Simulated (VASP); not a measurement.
All values below come from PBE GGA, VASP's PBE PAW potentials (set 64) (plane waves; VASP). For the first row: Run with 520 eV cut-off, 15×15×15 Γ-centred mesh, first-order Methfessel-Paxton smearing of 0.10 eV, potentials Al.

```tsv
system	energy (eV/atom)
Al (fcc)	-3.7456
Al atom	-0.3119
```

Atoms are spin-polarised in a large box without symmetry, with the spin fixed by Hund's rule, and may not be in the lowest state of each functional; no zero-point energy is added.

The cohesive energy per atom of Al follows from these two rows.

The references average (1×(-0.3119))/1 = -0.3119 eV, so the cohesive energy is -0.3119 − (-3.7456) = 3.434 eV/atom. Measured: 3.430 eV/atom at 0 K (as given by Daniel Mejia-Rodriguez et al., Physical Review B (2018), arXiv:1807.09216; static lattice: zero-point vibration energy added).

The compound is Al in the fcc structure.
